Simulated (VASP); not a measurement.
The cell holds one Cu (fcc) (110) slab, with vacuum along c, ions free to move until forces fall under 0.03 eV/Å, no reconstruction beyond this cell, dipole correction on.

Here is the system:

```yaml
crystal:
  lattice:
    - [2.56786, 0.00000, 0.00000]
    - [0.00000, 3.63150, 0.00000]
    - [0.00000, 0.00000, 30.49651]
  atoms:
    - { symbol: Cu, position: [0.00000, 0.00000, 0.27048] }
    - { symbol: Cu, position: [0.50000, 0.50000, 0.30861] }
    - { symbol: Cu, position: [0.00000, 0.00000, 0.35247] }
    - { symbol: Cu, position: [0.50000, 0.50000, 0.39425] }
    - { symbol: Cu, position: [0.00000, 0.00000, 0.43690] }
    - { symbol: Cu, position: [0.50000, 0.50000, 0.47867] }
    - { symbol: Cu, position: [0.00000, 0.00000, 0.52133] }
    - { symbol: Cu, position: [0.50000, 0.50000, 0.56310] }
    - { symbol: Cu, position: [0.00000, 0.00000, 0.60575] }
    - { symbol: Cu, position: [0.50000, 0.50000, 0.64753] }
    - { symbol: Cu, position: [0.00000, 0.00000, 0.69139] }
    - { symbol: Cu, position: [0.50000, 0.50000, 0.72952] }
```

Method: PBE GGA, VASP's PBE PAW potentials (set 64) (plane waves; VASP). Run with 400 eV cut-off, 11×8×1 Γ-centred mesh, first-order Methfessel-Paxton smearing of 0.10 eV, potentials Cu.

Slab and bulk use different k-meshes, so the surface energy is good to a few per cent at best.

```
Quantity                                                    Result
------------------------  ----------------------------------------
surface energy                                          1.49 J/m^2
work function                                              4.40 eV
band gap (on the k-mesh)  none (metal, semimetal or under 0.01 eV)
```

Measured: work function 4.56 eV (computed value off by -0.16 eV), as given by Abhirup Patra et al., Proceedings of the National Academy of Sciences (2017), arXiv:1702.08515.

The cell is a thin slab with vacuum, built from Cu (fcc): (110) face.
